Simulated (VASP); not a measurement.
## Lattice of NiO across functionals and dispersion corrections

Aim: relax NiO at several levels and hold each cell against experiment. The levels: PBE, LDA, r2SCAN and PBE + D3(BJ). The start is a cell from a database of measured crystal structures.

Program: VASP 6.6.1. Level of theory: PBE, spin-polarised from a ferromagnetic start (one magnetic atom a cell); plane waves and PAW (Ni, O), in the first sound run; inputs show where later runs differ. Results are calculated unless marked as measured.

The experiments to compare with:

For NiO, rock-salt (unstrained reference value), “Band gap bowing in NixMg1−xO” (2016, pmc:4977526) quotes earlier work: lattice constant a (cubic lattice constant, quoted from earlier experiment) 4.177 Å [literature experimental value used as input for Vegard's law in the calculations; sample …].

### Step 1. The structure

Before any relaxation, the start is as follows. The structure is cubic, space group Fm-3m (No. 225). The conventional cell has a = 4.179 Å, b = 4.179 Å, c = 4.179 Å, α = 90.00°, β = 90.00°, γ = 90.00°. Ni has 6 O at 2.09 Å nearest. Nearest to O lie 6 Ni at 2.09 Å. Farther neighbours and most contacts between anions are not listed.

Coordinates:

```cif
data_structure
_symmetry_space_group_name_H-M 'Fm-3m'
_symmetry_Int_Tables_number 225
_cell_length_a 4.1786
_cell_length_b 4.1786
_cell_length_c 4.1786
_cell_angle_alpha 90.000
_cell_angle_beta 90.000
_cell_angle_gamma 90.000
_cell_volume 72.96
loop_
_atom_site_label
_atom_site_type_symbol
_atom_site_symmetry_multiplicity
_atom_site_Wyckoff_symbol
_atom_site_fract_x
_atom_site_fract_y
_atom_site_fract_z
_atom_site_occupancy
Ni1 Ni 4 a 0.00000 0.00000 0.00000 1
O1 O 4 b 0.50000 0.00000 0.00000 1
```

### Step 2. Relaxation with PBE

Properties are meant for the cell that this level of theory prefers, so cell and atoms are relaxed first (ISIF = 3) until forces and stress are small; EDIFFG sets the threshold. PBE, the usual starting point, adds the gradient of the density.

Input file INCAR:

```
SYSTEM = NiO
PREC = Accurate
ENCUT = 560
EDIFF = 1E-06
NELM = 100
ISMEAR = -1
SIGMA = 0.05
LREAL = .FALSE.
ALGO = Normal
GGA = PE
NBANDS = 16
ISPIN = 2
MAGMOM = 1 0
LASPH = .TRUE.
LMAXMIX = 4
LORBIT = 11
LWAVE = .FALSE.
LCHARG = .FALSE.
KPAR = 2
IBRION = 2
NSW = 60
ISIF = 3
EDIFFG = -0.01
```

Input file POSCAR:

```
NiO
1.0
    0.0000000000      2.0893050000      2.0893050000
    2.0893050000      0.0000000000      2.0893050000
    2.0893050000      2.0893050000      0.0000000000
Ni O
1 1
Direct
    0.0000000000      0.0000000000      0.0000000000
    0.5000000000      0.5000000000      0.5000000000
```

Input file KPOINTS:

```
Automatic mesh
0
Gamma
8 8 8
0 0 0
```

The projector-augmented-wave data sets are Ni and O (PBE family, release 64).

Command:

```bash
$ mpirun -np 2 vasp_std
```

Log:

```text
[banner, memory and clock lines left out]
running    2 mpi-ranks, on    1 nodes
 distrk:  each k-point on    1 cores,    2 groups
 distr:  one band on    1 cores,    1 groups

 POSCAR found type information on POSCAR NiO
 POSCAR found :  2 types and       2 ions
 LDA part: xc-table for (Slater+PW92), standard interpolation
 POSCAR, INCAR and KPOINTS ok, starting setup
 FFT: planning ... GRIDC
 FFT: planning ... GRID_SOFT
 FFT: planning ... GRID
 WAVECAR not read
 entering main loop
       N       E                     dE             d eps       ncg     rms          rms(c)
DAV:   1     0.759290820464E+02    0.75929E+02   -0.78725E+03  1960   0.131E+03
DAV:   2    -0.976961344991E+01   -0.85699E+02   -0.75133E+02  2032   0.253E+02
DAV:   3    -0.136218598568E+02   -0.38522E+01   -0.37545E+01  2240   0.559E+01
DAV:   4    -0.136551658001E+02   -0.33306E-01   -0.33291E-01  2272   0.510E+00
DAV:   5    -0.136559161952E+02   -0.75040E-03   -0.75038E-03  2328   0.779E-01    0.139E+01
DAV:   6    -0.128460296164E+02    0.80989E+00   -0.13252E+01  2152   0.679E+01    0.164E+01
DAV:   7    -0.114893056020E+02    0.13567E+01   -0.55799E+00  2168   0.568E+01    0.561E+00
DAV:   8    -0.114468628147E+02    0.42443E-01   -0.30757E-01  2472   0.927E+00    0.301E+00
DAV:   9    -0.114534004399E+02   -0.65376E-02   -0.35982E-02  2664   0.301E+00    0.946E-01
DAV:  10    -0.114602347095E+02   -0.68343E-02   -0.70231E-03  2424   0.109E+00    0.101E+00
DAV:  11    -0.114487895220E+02    0.11445E-01   -0.79874E-03  2144   0.178E+00    0.623E-01
DAV:  12    -0.114345516758E+02    0.14238E-01   -0.19912E-02  2224   0.314E+00    0.102E+00
DAV:  13    -0.114485841315E+02   -0.14032E-01   -0.14701E-02  2136   0.271E+00    0.760E-01
DAV:  14    -0.114728302693E+02   -0.24246E-01   -0.42011E-02  2296   0.442E+00    0.102E+00
DAV:  15    -0.114753393049E+02   -0.25090E-02   -0.12879E-02  2552   0.242E+00    0.664E-01
DAV:  16    -0.114448953166E+02    0.30444E-01   -0.18367E-02  2328   0.323E+00    0.187E+00
DAV:  17    -0.113659041233E+02    0.78991E-01   -0.20525E-02  2504   0.350E+00    0.377E+00
DAV:  18    -0.114481116284E+02   -0.82208E-01   -0.20606E-02  2200   0.343E+00    0.188E+00
DAV:  19    -0.114399989320E+02    0.81127E-02   -0.10497E-03  2296   0.554E-01    0.210E+00
DAV:  20    -0.114724379619E+02   -0.32439E-01   -0.12164E-02  2240   0.290E+00    0.634E-01
DAV:  21    -0.114763294413E+02   -0.38915E-02   -0.52843E-03  2552   0.151E+00    0.693E-02
DAV:  22    -0.114763462106E+02   -0.16769E-04   -0.56849E-04  2176   0.221E-01    0.668E-02
DAV:  23    -0.114762366214E+02    0.10959E-03   -0.52197E-05  2440   0.142E-01    0.112E-01
DAV:  24    -0.114763557300E+02   -0.11911E-03   -0.54488E-05  2224   0.182E-01    0.455E-02
DAV:  25    -0.114763609944E+02   -0.52644E-05   -0.52577E-06  2200   0.285E-02    0.400E-02
DAV:  26    -0.114763779579E+02   -0.16964E-04   -0.15189E-05  2320   0.884E-02    0.877E-03
DAV:  27    -0.114763782757E+02   -0.31777E-06   -0.19639E-06  1352   0.147E-02
   1 F= -.11476378E+02 E0= -.11472231E+02  d E =-.114764E+02  mag=     1.7937
 curvature:   0.00 expect dE= 0.000E+00 dE for cont linesearch  0.000E+00
 trial: gam= 0.00000 g(F)=  0.233E-60 g(S)=  0.262E-01 ort = 0.000E+00 (trialstep = 0.100E+01)
 search vector abs. value=  0.262E-01
 bond charge predicted
       N       E                     dE             d eps       ncg     rms          rms(c)
DAV:   1    -0.117514694238E+02   -0.27509E+00   -0.32833E+00  1984   0.305E+01    0.402E+00
DAV:   2    -0.115200070953E+02    0.23146E+00   -0.73329E-01  2128   0.207E+01    0.297E+00
DAV:   3    -0.114904704372E+02    0.29537E-01   -0.11331E-01  2368   0.871E+00    0.151E+00
DAV:   4    -0.114845976970E+02    0.58727E-02   -0.18163E-02  2608   0.256E+00    0.497E-01
DAV:   5    -0.114827879000E+02    0.18098E-02   -0.26105E-03  2736   0.687E-01    0.335E-01
DAV:   6    -0.114821350962E+02    0.65280E-03   -0.95609E-04  2240   0.349E-01    0.980E-02
DAV:   7    -0.114821120767E+02    0.23020E-04   -0.15674E-04  2584   0.177E-01    0.502E-02
DAV:   8    -0.114821182810E+02   -0.62044E-05   -0.28559E-05  2616   0.881E-02    0.176E-02
DAV:   9    -0.114821187316E+02   -0.45057E-06   -0.36718E-06  2256   0.307E-02
   2 F= -.11482119E+02 E0= -.11479028E+02  d E =-.574046E-02  mag=     1.8430
 trial-energy change:   -0.005740  1 .order   -0.005872   -0.026198    0.014454
 step:   0.6400(harm=  0.6444)  dis= 0.00000  next Energy=   -11.484727 (dE=-0.835E-02)
 bond charge predicted
       N       E                     dE             d eps       ncg     rms          rms(c)
DAV:   1    -0.115193886064E+02   -0.37270E-01   -0.41518E-01  1984   0.108E+01    0.143E+00
DAV:   2    -0.114885331919E+02    0.30855E-01   -0.80829E-02  2080   0.649E+00    0.944E-01
DAV:   3    -0.114857898454E+02    0.27433E-02   -0.11378E-02  2368   0.276E+00    0.578E-01
DAV:   4    -0.114849577681E+02    0.83208E-03   -0.20868E-03  2648   0.989E-01    0.174E-01
DAV:   5    -0.114846909830E+02    0.26679E-03   -0.41022E-04  2720   0.290E-01    0.123E-01
DAV:   6    -0.114846320417E+02    0.58941E-04   -0.10743E-04  2112   0.131E-01    0.381E-02
DAV:   7    -0.114846276568E+02    0.43849E-05   -0.20468E-05  2480   0.676E-02    0.179E-02
DAV:   8    -0.114846278340E+02   -0.17719E-06   -0.28023E-06  1848   0.213E-02
   3 F= -.11484628E+02 E0= -.11481277E+02  d E =-.824956E-02  mag=     1.8275
 curvature:  -0.32 expect dE=-0.502E-05 dE for cont linesearch -0.502E-05
 trial: gam=-0.02379 g(F)=  0.293E-62 g(S)=  0.156E-04 ort = 0.639E-03 (trialstep = 0.928E+00)
 search vector abs. value=  0.936E-08
 reached required accuracy - stopping structural energy minimisation
```

It took 29 s on 2 MPI ranks of AMD EPYC 9R14 (Zen 4), shared host; peak memory 0.26 GiB; 55 s of CPU time.

Lines that name or quote the potential files are left out of all logs, and their timing lines are given in words.

From OUTCAR (step 2):

```text
ion  position               nearest neighbor table
   1  0.000  0.000  0.000-   2 2.09   2 2.09   2 2.09   2 2.09   2 2.09   2 2.09
   2  0.500  0.500  0.500-   1 2.09   1 2.09   1 2.09   1 2.09   1 2.09   1 2.09

  LATTYP: Found a face centered cubic cell.
 ALAT       =     4.1786100000

 Subroutine GETGRP returns: Found 48 space group operations
 (whereof 48 operations were pure point group operations)

The static configuration has the point symmetry O_h .

 Found     29 irreducible k-points:

   k-points           NKPTS =     29   k-points in BZ     NKDIM =     29   number of bands    NBANDS=     16

   dimension x,y,z NGX =    24 NGY =   24 NGZ =   24
   dimension x,y,z NGXF=    48 NGYF=   48 NGZF=   48

   ENCUT  =  560.0 eV  41.16 Ry    6.42 a.u.   5.70  5.70  5.70*2*pi/ulx,y,z

   NELECT =      16.0000    total number of electrons

 k-points in reciprocal lattice and weights: Automatic mesh
   0.00000000  0.00000000  0.00000000       0.002
   0.12500000  0.00000000  0.00000000       0.016
   0.25000000  0.00000000  0.00000000       0.016
   0.37500000  0.00000000  0.00000000       0.016
   0.50000000  0.00000000  0.00000000       0.008
   0.12500000  0.12500000  0.00000000       0.012
   0.25000000  0.12500000  0.00000000       0.047
   0.37500000  0.12500000  0.00000000       0.047
   0.50000000  0.12500000  0.00000000       0.047
[...]
-0.37500000  0.50000000  0.12500000       0.023
  -0.25000000  0.50000000  0.25000000       0.012

 average (electrostatic) potential at core
       1 -84.3001       2 -68.3741

 E-fermi :   7.4782

 spin component 1
 k-point     1 :       0.0000    0.0000    0.0000
  band No.  band energies     occupation
    ...
      5       4.6118      1.00000
      6       4.6118      1.00000
      7       4.8434      1.00000
      8       4.8434      1.00000
      9       4.8434      1.00000
     10       8.8520      0.00000
     11      25.2407      0.00000
     12      26.1730      0.00000
     13      26.1731      0.00000
     14      26.1731      0.00000
    ...

 k-point     2 :       0.1250    0.0000    0.0000
  band No.  band energies     occupation
    ...
      5       4.8726      1.00000
      6       4.8726      1.00000
      7       5.2140      1.00000
      8       5.6584      1.00000
      9       5.6584      1.00000
     10       9.8602      0.00000
     11      22.4281      0.00000
     12      25.4675      0.00000
     13      25.4675      0.00000
     14      27.1876      0.00000
    ...

 k-point     3 :       0.2500    0.0000    0.0000
  band No.  band energies     occupation
    ...
      5       5.1196      1.00000
      6       5.1197      1.00000
      7       5.5073      1.00000
      8       6.6727      1.00000
      9       6.6727      1.00000
     10      11.5738      0.00000
     11      19.4858      0.00000
     12      23.5195      0.00000
     13      23.5195      0.00000
     14      27.5128      0.00000
    ...

 k-point     4 :       0.3750    0.0000    0.0000
  band No.  band energies     occupation
    ...
      5       5.3755      1.00000
      6       5.3755      1.00000
      7       5.8426      1.00000
      8       7.4005      0.82553
      9       7.4005      0.82540
     10      12.7439      0.00000
     11      17.6487      0.00000
     12      21.8960      0.00000
     13      21.8960      0.00000
     14      28.0029      0.00000
    ...

 k-point     5 :       0.5000    0.0000    0.0000
  band No.  band energies     occupation
    ...
      3       1.7306      1.00000
      4       1.7307      1.00000
      5       5.4849      1.00000
      6       5.4849      1.00000
      7       6.0147      1.00000
      8       7.6698      0.02119
      9       7.6699      0.02117
     10      13.0125      0.00000
     11      17.1603      0.00000
     12      21.2908      0.00000
    ...

 k-point     6 :       0.1250    0.1250    0.0000
  band No.  band energies     occupation
    ...
      5       4.3554      1.00000
      6       4.7219      1.00000
      7       5.4937      1.00000
      8       5.4937      1.00000
      9       5.5400      1.00000
     10      10.2605      0.00000
     11      22.7588      0.00000
     12      24.7857      0.00000
     13      24.7857      0.00000
     14      25.0264      0.00000
    ...

  Total        0.0146712      0.0146712      0.0146712      0.0000000      0.0000000     -0.0000000
  in kB        1.2534186      1.2534186      1.2534186      0.0000000      0.0000000     -0.0000000
  external PRESSURE =       1.2534186 kB  Pullay stress =       0.0000000 kB

  energy-cutoff  :      560.00
  volume of cell :       18.75
      direct lattice vectors                 reciprocal lattice vectors
    -0.000000000  2.108710977  2.108710977    -0.237111679  0.237111679  0.237111679
     2.108710977  0.000000000  2.108710977     0.237111679 -0.237111679  0.237111679
     2.108710977  2.108710977  0.000000000     0.237111679  0.237111679 -0.237111679

 POSITION                                       TOTAL-FORCE (eV/Angst)
 -----------------------------------------------------------------------------------
      0.00000      0.00000      0.00000        -0.000000     -0.000000     -0.000000
      2.10871      2.10871      2.10871         0.000000      0.000000      0.000000
 -----------------------------------------------------------------------------------
    total drift:                                0.000000     -0.000000     -0.000000

  FREE ENERGIE OF THE ION-ELECTRON SYSTEM (eV)
  ---------------------------------------------------
  free  energy   TOTEN  =       -11.4846278340 eV

  energy  without entropy=      -11.4779262679  energy(sigma->0) =      -11.48127705

 reached required accuracy - stopping structural energy minimisation

 total charge
# of ion       s       p       d       tot
------------------------------------------
    1        0.324   0.384   8.221   8.929
    2        1.554   3.412   0.000   4.967
--------------------------------------------------
tot          1.878   3.796   8.221  13.895

 magnetization (x)
# of ion       s       p       d       tot
------------------------------------------
    1        0.011   0.015   1.468   1.494
    2        0.027   0.260   0.000   0.287
--------------------------------------------------
tot          0.038   0.275   1.468   1.781

[... 6 further parts left out ...]
```

CONTCAR:

```
NiO
   1.00000000000000
    -0.0000000000000000    2.1087109772338515    2.1087109772338515
     2.1087109772338515    0.0000000000000000    2.1087109772338515
     2.1087109772338515    2.1087109772338515    0.0000000000000000
  Ni              O
     1     1
Direct
     0.0000000000000000    0.0000000000000000    0.0000000000000000
     0.5000000000000000    0.5000000000000000    0.5000000000000000
```

The cell holds one magnetic atom, so no antiferromagnetic order fits into it. Experiment finds antiferromagnetic order in this phase (below 523 K, arxiv:1210.6675), so this ferromagnetic run describes another state. The k-mesh is coarse for a metal. Oxides and halides of Ni are often magnetic insulators, and a metal at this level, without U or exact exchange, may be an artefact. The run keeps the 48 symmetry operations of its start, so it cannot find a distortion of lower symmetry.

Relaxation path:

```csv
step,energy less that of the first step (eV),largest force (eV/Å),pressure (GPa),volume (Å³)
1,0.0000,0.0000,5.29,18.24
2,-0.0057,0.0000,-2.79,19.05
3,-0.0083,0.0000,0.13,18.75
```

```csv
"conventional cell, symmetrised",before,after,change
a (Å),4.179,4.217,+0.9 %
b (Å),4.179,4.217,+0.9 %
c (Å),4.179,4.217,+0.9 %
volume (Å³/atom),9.12,9.38,+2.8 %
```

The relaxed structure:

```cif
data_structure
_symmetry_space_group_name_H-M 'P 1'
_symmetry_Int_Tables_number 1
_cell_length_a 2.9822
_cell_length_b 2.9822
_cell_length_c 2.9822
_cell_angle_alpha 60.000
_cell_angle_beta 60.000
_cell_angle_gamma 60.000
_cell_volume 18.75
loop_
_atom_site_label
_atom_site_type_symbol
_atom_site_fract_x
_atom_site_fract_y
_atom_site_fract_z
_atom_site_occupancy
Ni1 Ni 0.00000 0.00000 0.00000 1
O2 O 0.50000 0.50000 0.50000 1
```

Numbers from this step:

| Item | Value |
| --- | --- |
| electrons | 16 |
| bands | 16 |
| irreducible k points | 29 |
| symmetry operations | 48 |
| free energy (TOTEN) | -11.48 eV |
| energy at zero smearing | -11.48 eV |
| Fermi energy | 7.478 eV |
| pressure | 0.1253 GPa |
| moment of the cell, from the last line of the log | 1.827 μB |
| metallic | yes |
| SCF cycles over all ionic steps | 44 |

Spin moment in the PAW sphere by atom:

```csv
atom,spin moment in the PAW sphere (μB)
Ni1,1.49
O2,0.29
```

It ends with forces that vanish by symmetry and a pressure of 0.13 GPa. The volume lies +2.8 % from that of the database's start. The conventional cell has a = 4.217 Å. The largest moment is 1.49 μB.

(Continued in part 2 of 3.)

[Lines on the potential files, build, host, timing and source positions are cut from VASP's logs without a mark.]

[Logs are printed without paths, hosts, clocks, repeated set-up lines and the standing remarks that a program may print on its own settings, such as how far it seeks lower states.]

[Hosts, paths, dates, database ids (printed as entryN), source tags and the programs' standing remarks are cut or masked in the printed files.]

[A measured line is paired with the nearest computed mode of its activity, which favours agreement.]

[In band tables of VASP the shares of atoms and orbitals are scaled to a sum of 1 inside the atoms' spheres.]
